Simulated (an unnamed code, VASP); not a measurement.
# MnO (Manganosite): VASP beside the unnamed code, part 2 of 2

Aim: how closely do two programs agree when they are given the same cell, functional and k mesh?  The cell is taken from a series of runs on this material, whose earlier steps may have relaxed or scaled it; both programs get it as it stands.

VASP 6.6.1 and the unnamed code.

So far. Step 2 (unnamed code: single point, PBEsol with D3(BJ), DFT+U): The run ends at a pressure of 5.87 GPa.

### 3. VASP: single point, PBEsol with D3(BJ), DFT+U

Level of this step: PBEsol with D3(BJ), DFT+U (Mn d 3.9 eV), spin-polarised from a ferromagnetic start; plane waves and PAW (Mn_sv_GW, O_GW) (VASP).

The same cell, functional, mesh and smearing now go to VASP, with its own data sets and cutoff.

Lines of VASP's logs that name or quote its potential files are left out.

Contents of INCAR:

```
SYSTEM = MnO
PREC = Accurate
ENCUT = 670
EDIFF = 1E-06
NELM = 100
ISMEAR = 0
SIGMA = 0.03
LREAL = .FALSE.
ALGO = Normal
GGA = PS
IVDW = 12
NBANDS = 20
ISPIN = 2
MAGMOM = 4.27 0.18
LDAU = .TRUE.
LDAUTYPE = 2
LDAUL = 2 -1
LDAUU = 3.9 0
LDAUJ = 0 0
LDAUPRINT = 1
LASPH = .TRUE.
LMAXMIX = 4
LORBIT = 11
LWAVE = .FALSE.
LCHARG = .FALSE.
KPAR = 2
ISIF = 2
```

Contents of POSCAR:

```
MnO
1.0
    0.0000000000      2.2264498700      2.2264498700
    2.2264498700      0.0000000000      2.2264498700
    2.2264498700      2.2264498700      0.0000000000
Mn O
1 1
Direct
    0.0000000000      0.0000000000      0.0000000000
    0.5000000000      0.5000000000      0.5000000000
```

Contents of KPOINTS:

```
Automatic mesh
0
Gamma
8 8 8
0 0 0
```

The projector-augmented-wave data sets are Mn_sv_GW and O_GW (PBE family, release 64).

The run is started by

```sh
$ mpirun -np 2 vasp_std
```

Numbers of over 12 decimals in the logs are rounded to 6 here.

The program printed:

```text
[banner, memory and clock lines left out]
running    2 mpi-ranks, on    1 nodes
 distrk:  each k-point on    1 cores,    2 groups
 distr:  one band on    1 cores,    1 groups

 POSCAR found type information on POSCAR MnO
 POSCAR found :  2 types and       2 ions
|                                                                             |
|               ----> ADVICE to this user running VASP <----                  |
|                                                                             |
|     You enforced a specific xc type in the INCAR file but a different       |
|     [... a line on the potential file left out ...]
|     I HOPE YOU KNOW WHAT YOU ARE DOING!                                     |
|                                                                             |

 LDA part: xc-table for (Slater+PW92), standard interpolation
 POSCAR, INCAR and KPOINTS ok, starting setup
 FFT: planning ... GRIDC
 FFT: planning ... GRID_SOFT
 FFT: planning ... GRID
 WAVECAR not read
 entering main loop
       N       E                     dE             d eps       ncg     rms          rms(c)
DAV:   1     0.228892910586E+03    0.22889E+03   -0.13640E+04  3396   0.231E+03
DAV:   2    -0.969925056341E+01   -0.23859E+03   -0.22304E+03  3504   0.700E+02
DAV:   3    -0.199477936712E+02   -0.10249E+02   -0.10098E+02  3736   0.164E+02
DAV:   4    -0.200648400331E+02   -0.11705E+00   -0.11698E+00  3428   0.140E+01
DAV:   5    -0.200684760101E+02   -0.36360E-02   -0.36357E-02  3288   0.219E+00    0.128E+01
DAV:   6    -0.178479417662E+02    0.22205E+01   -0.25386E+01  4348   0.135E+02    0.101E+01
DAV:   7    -0.177120129189E+02    0.13593E+00   -0.17986E+00  3960   0.572E+01    0.274E+00
DAV:   8    -0.176939059741E+02    0.18107E-01   -0.30830E-01  3760   0.167E+01    0.111E+00
DAV:   9    -0.176794158272E+02    0.14490E-01   -0.29730E-02  3680   0.357E+00    0.512E-01
DAV:  10    -0.176854041173E+02   -0.59883E-02   -0.94708E-03  3600   0.428E+00    0.166E-01
DAV:  11    -0.176864275344E+02   -0.10234E-02   -0.44832E-04  3980   0.454E-01    0.536E-02
DAV:  12    -0.176864276174E+02   -0.82928E-07   -0.37945E-05  3588   0.245E-01    0.412E-02
DAV:  13    -0.176864917135E+02   -0.64096E-04   -0.35209E-05  3272   0.243E-01    0.743E-03
DAV:  14    -0.176864947882E+02   -0.30747E-05   -0.78233E-07  2400   0.240E-02    0.140E-03
DAV:  15    -0.176864949042E+02   -0.11600E-06   -0.37791E-07  1668   0.223E-02
   1 F= -.18225556E+02 E0= -.18225521E+02  d E =-.687507E-04  mag=     5.0000
```

Parts of OUTCAR (step 3):

```text
ion  position               nearest neighbor table
   1  0.000  0.000  0.000-   2 2.23   2 2.23   2 2.23   2 2.23   2 2.23   2 2.23
   2  0.500  0.500  0.500-   1 2.23   1 2.23   1 2.23   1 2.23   1 2.23   1 2.23

  LATTYP: Found a face centered cubic cell.
 ALAT       =     4.4528997400

 Subroutine GETGRP returns: Found 48 space group operations
 (whereof 48 operations were pure point group operations)

The static configuration has the point symmetry O_h .

 Found     29 irreducible k-points:

   k-points           NKPTS =     29   k-points in BZ     NKDIM =     29   number of bands    NBANDS=     20

   dimension x,y,z NGX =    28 NGY =   28 NGZ =   28
   dimension x,y,z NGXF=    56 NGYF=   56 NGZF=   56

   ENCUT  =  670.0 eV  49.24 Ry    7.02 a.u.   6.65  6.65  6.65*2*pi/ulx,y,z

   NELECT =      21.0000    total number of electrons

 k-points in reciprocal lattice and weights: Automatic mesh
   0.00000000  0.00000000  0.00000000       0.002
   0.12500000  0.00000000  0.00000000       0.016
   0.25000000  0.00000000  0.00000000       0.016
   0.37500000  0.00000000  0.00000000       0.016
   0.50000000  0.00000000  0.00000000       0.008
   0.12500000  0.12500000  0.00000000       0.012
   0.25000000  0.12500000  0.00000000       0.047
   0.37500000  0.12500000  0.00000000       0.047
   0.50000000  0.12500000  0.00000000       0.047
[...]
-0.37500000  0.50000000  0.12500000       0.023
  -0.25000000  0.50000000  0.25000000       0.012

atom =   1  type =  1  l = 2

 onsite density matrix

spin component  1

  0.9015 -0.0000 -0.0000 -0.0000  0.0000
 -0.0000  0.9015  0.0000  0.0000 -0.0000
 -0.0000  0.0000  0.9352 -0.0000  0.0000
 -0.0000  0.0000 -0.0000  0.9015  0.0000
  0.0000 -0.0000  0.0000  0.0000  0.9352

spin component  2

  0.0145  0.0000  0.0000 -0.0000 -0.0000
  0.0000  0.0145 -0.0000 -0.0000 -0.0000
  0.0000 -0.0000  0.0543  0.0000  0.0000
 -0.0000 -0.0000  0.0000  0.0145  0.0000
 -0.0000 -0.0000  0.0000  0.0000  0.0543

 occupancies and eigenvectors

  o =  0.0145  v =  0.0000  0.0000  0.0000  0.0000  0.0000  1.0000  0.0000  0.0000  0.0000  0.0000      0.0000  0.0000  0.0000  0.0000  0.0000  0.0000  0.0000  0.0000  0.0000  0.0000
  o =  0.0145  v =  0.0000  0.0000  0.0000  0.0000  0.0000  0.0000 -0.6558 -0.0000 -0.7550  0.0000      0.0000  0.0000  0.0000  0.0000  0.0000  0.0000  0.0000  0.0000  0.0000  0.0000
  o =  0.0145  v =  0.0000  0.0000  0.0000  0.0000  0.0000  0.0000 -0.7550  0.0000  0.6558  0.0000      0.0000  0.0000  0.0000  0.0000  0.0000  0.0000  0.0000  0.0000  0.0000  0.0000
  o =  0.0543  v =  0.0000  0.0000  0.0000  0.0000  0.0000  0.0000  0.0000  1.0000  0.0000 -0.0031      0.0000  0.0000  0.0000  0.0000  0.0000  0.0000  0.0000  0.0000  0.0000  0.0000
  o =  0.0543  v =  0.0000  0.0000  0.0000  0.0000  0.0000  0.0000  0.0000  0.0031  0.0000  1.0000      0.0000  0.0000  0.0000  0.0000  0.0000  0.0000  0.0000  0.0000  0.0000  0.0000
  o =  0.9015  v =  1.0000  0.0000  0.0000  0.0000  0.0000  0.0000  0.0000  0.0000  0.0000  0.0000      0.0000  0.0000  0.0000  0.0000  0.0000  0.0000  0.0000  0.0000  0.0000  0.0000
  o =  0.9015  v =  0.0000 -0.8797 -0.0000 -0.4756  0.0000  0.0000  0.0000  0.0000  0.0000  0.0000      0.0000  0.0000  0.0000  0.0000  0.0000  0.0000  0.0000  0.0000  0.0000  0.0000
  o =  0.9015  v =  0.0000  0.4756  0.0000 -0.8797  0.0000  0.0000  0.0000  0.0000  0.0000  0.0000      0.0000  0.0000  0.0000  0.0000  0.0000  0.0000  0.0000  0.0000  0.0000  0.0000
  o =  0.9352  v =  0.0000  0.0000 -0.9718  0.0000  0.2360  0.0000  0.0000  0.0000  0.0000  0.0000      0.0000  0.0000  0.0000  0.0000  0.0000  0.0000  0.0000  0.0000  0.0000  0.0000
  o =  0.9352  v =  0.0000  0.0000 -0.2360 -0.0000 -0.9718  0.0000  0.0000  0.0000  0.0000  0.0000      0.0000  0.0000  0.0000  0.0000  0.0000  0.0000  0.0000  0.0000  0.0000  0.0000

 average (electrostatic) potential at core
       1 -85.6721       2 -68.4575

 E-fermi :   6.9720

 spin component 1
 k-point     1 :       0.0000    0.0000    0.0000
  band No.  band energies     occupation
    ...
     10       3.3134      1.00000
     11       3.9653      1.00000
     12       3.9653      1.00000
     13       3.9653      1.00000
     14       6.8874      0.99997
     15      21.1496      0.00000
     16      23.1603      0.00000
     17      23.1603      0.00000
     18      23.1603      0.00000
     19      26.8749      0.00000
    ...

 k-point     2 :       0.1250    0.0000    0.0000
  band No.  band energies     occupation
    ...
      9       3.1201      1.00000
     10       3.1201      1.00000
     11       3.7404      1.00000
     12       4.8484      1.00000
     13       4.8484      1.00000
     14       7.9444      0.00000
     15      19.4417      0.00000
     16      22.6967      0.00000
     17      22.6967      0.00000
     18      23.7981      0.00000
    ...

 k-point     3 :       0.2500    0.0000    0.0000
  band No.  band energies     occupation
    ...
      9       3.3795      1.00000
     10       3.3795      1.00000
     11       3.9287      1.00000
     12       5.8947      1.00000
     13       5.8947      1.00000
     14       9.5829      0.00000
     15      17.0608      0.00000
     16      21.1405      0.00000
     17      21.1405      0.00000
     18      24.3780      0.00000
    ...

 k-point     4 :       0.3750    0.0000    0.0000
  band No.  band energies     occupation
    ...
      9       3.6599      1.00000
     10       3.6599      1.00000
     11       4.3038      1.00000
     12       6.6609      1.00000
     13       6.6609      1.00000
     14      10.6062      0.00000
     15      15.5363      0.00000
     16      19.6807      0.00000
     17      19.6807      0.00000
     18      24.9979      0.00000
    ...

 k-point     5 :       0.5000    0.0000    0.0000
  band No.  band energies     occupation
    ...
      9       3.7808      1.00000
     10       3.7808      1.00000
     11       4.5102      1.00000
     12       6.9475      0.87559
     13       6.9475      0.87559
     14      10.7871      0.00000
     15      15.1747      0.00000
     16      19.1182      0.00000
     17      19.1182      0.00000
     18      25.4324      0.00000
    ...

 k-point     6 :       0.1250    0.1250    0.0000
  band No.  band energies     occupation
    ...
      9       2.8273      1.00000
     10       3.3693      1.00000
     11       4.2806      1.00000
     12       4.2806      1.00000
     13       4.6274      1.00000
     14       8.4050      0.00000
     15      19.5997      0.00000
     16      22.0572      0.00000
     17      22.0572      0.00000
     18      22.9420      0.00000
    ...

 Edisp (eV)   -0.53906

  Total       0.47878     0.47878     0.47878     0.00000    -0.00000     0.00000
  in kB      34.75196    34.75196    34.75196     0.00000    -0.00000     0.00000
  external pressure =       34.75 kB  Pullay stress =        0.00 kB

  energy-cutoff  :      670.00
  volume of cell :       22.07
      direct lattice vectors                 reciprocal lattice vectors
     0.000000000  2.226449870  2.226449870    -0.224572763  0.224572763  0.224572763
     2.226449870  0.000000000  2.226449870     0.224572763 -0.224572763  0.224572763
     2.226449870  2.226449870  0.000000000     0.224572763  0.224572763 -0.224572763

 POSITION                                       TOTAL-FORCE (eV/Angst)
 -----------------------------------------------------------------------------------
      0.00000      0.00000      0.00000        -0.000000      0.000000     -0.000000
      2.22645      2.22645      2.22645         0.000000     -0.000000      0.000000
 -----------------------------------------------------------------------------------
    total drift:                                0.000000      0.000000      0.000000

  FREE ENERGIE OF THE ION-ELECTRON SYSTEM (eV)
  ---------------------------------------------------
  free  energy   TOTEN  =       -18.2255555174 eV

  energy  without entropy=      -18.2254867667  energy(sigma->0) =      -18.22552114

 total charge
# of ion       s       p       d       f       tot
--------------------------------------------------
    1        2.095   6.087   4.705   0.011  12.897
    2        1.523   3.384   0.000   0.000   4.907
--------------------------------------------------
tot          3.618   9.471   4.705   0.011  17.805

 magnetization (x)
# of ion       s       p       d       f       tot
--------------------------------------------------
    1        0.022   0.020   4.405   0.002   4.449
    2        0.028   0.142   0.000   0.000   0.170
--------------------------------------------------
tot          0.050   0.162   4.405   0.002   4.620

[... 6 further parts left out ...]
```

The cell holds one magnetic atom, so no antiferromagnetic order fits into it.

### 4. Comparison

Known differences besides the PAW data sets themselves: VASP starts from the moments at which the unnamed code ended; U acts on the PAW sphere in VASP and on atomic orbitals in the unnamed code, so only states and trends compare; the cutoff is 420 eV in the unnamed code and 670 eV in VASP; the unnamed code makes its cores anew for this functional, VASP keeps those of its PBE data sets; site moments are counted in spheres of each program's own size. Total energies have different zeros and are not compared.

Both answers:

| quantity | unnamed code | VASP | difference |
| --- | --- | --- | --- |
| pressure (GPa) | 5.87 | 3.48 | +2.40 |
| total moment (μB) | 5.00 | 5.00 | 0.00 |
| moment on Mn1 (μB) | 4.27 | 4.45 | -0.18 |
| moment on O2 (μB) | 0.18 | 0.17 | +0.01 |

The unnamed code's pressure holds a Pulay correction of 0.64 GPa; VASP's holds none.

### 5. What moves the difference

How far does this hang on the set-up? Further runs change one program's set-up at a time, as the table lists.

```csv
run,difference in moment on Mn1 (μB)
as above,-0.18
VASP with the data sets Mn_pv and O_h and a cutoff of 1230 eV,-0.34
```

### 6. What came out

```
difference in moment on Mn1 (single point, PBEsol with D3(BJ), DFT+U) : -0.18 μB
```

**Reading.** The difference in moment on Mn1 is -0.18 μB (single point, PBEsol with D3(BJ), DFT+U). For single point, PBEsol with D3(BJ), DFT+U: no further run halves the difference in moment on Mn1. How closely two codes agree says nothing of how well the functional describes the real material.

[Lines on the potential files, build, host, timing and source positions are cut from VASP's logs without a mark.]

[Logs are printed without paths, hosts, clocks, repeated set-up lines and the standing remarks that a program may print on its own settings, such as how far it seeks lower states.]

[Hosts, paths, dates, database ids (printed as entryN), source tags and the programs' standing remarks are cut or masked in the printed files.]
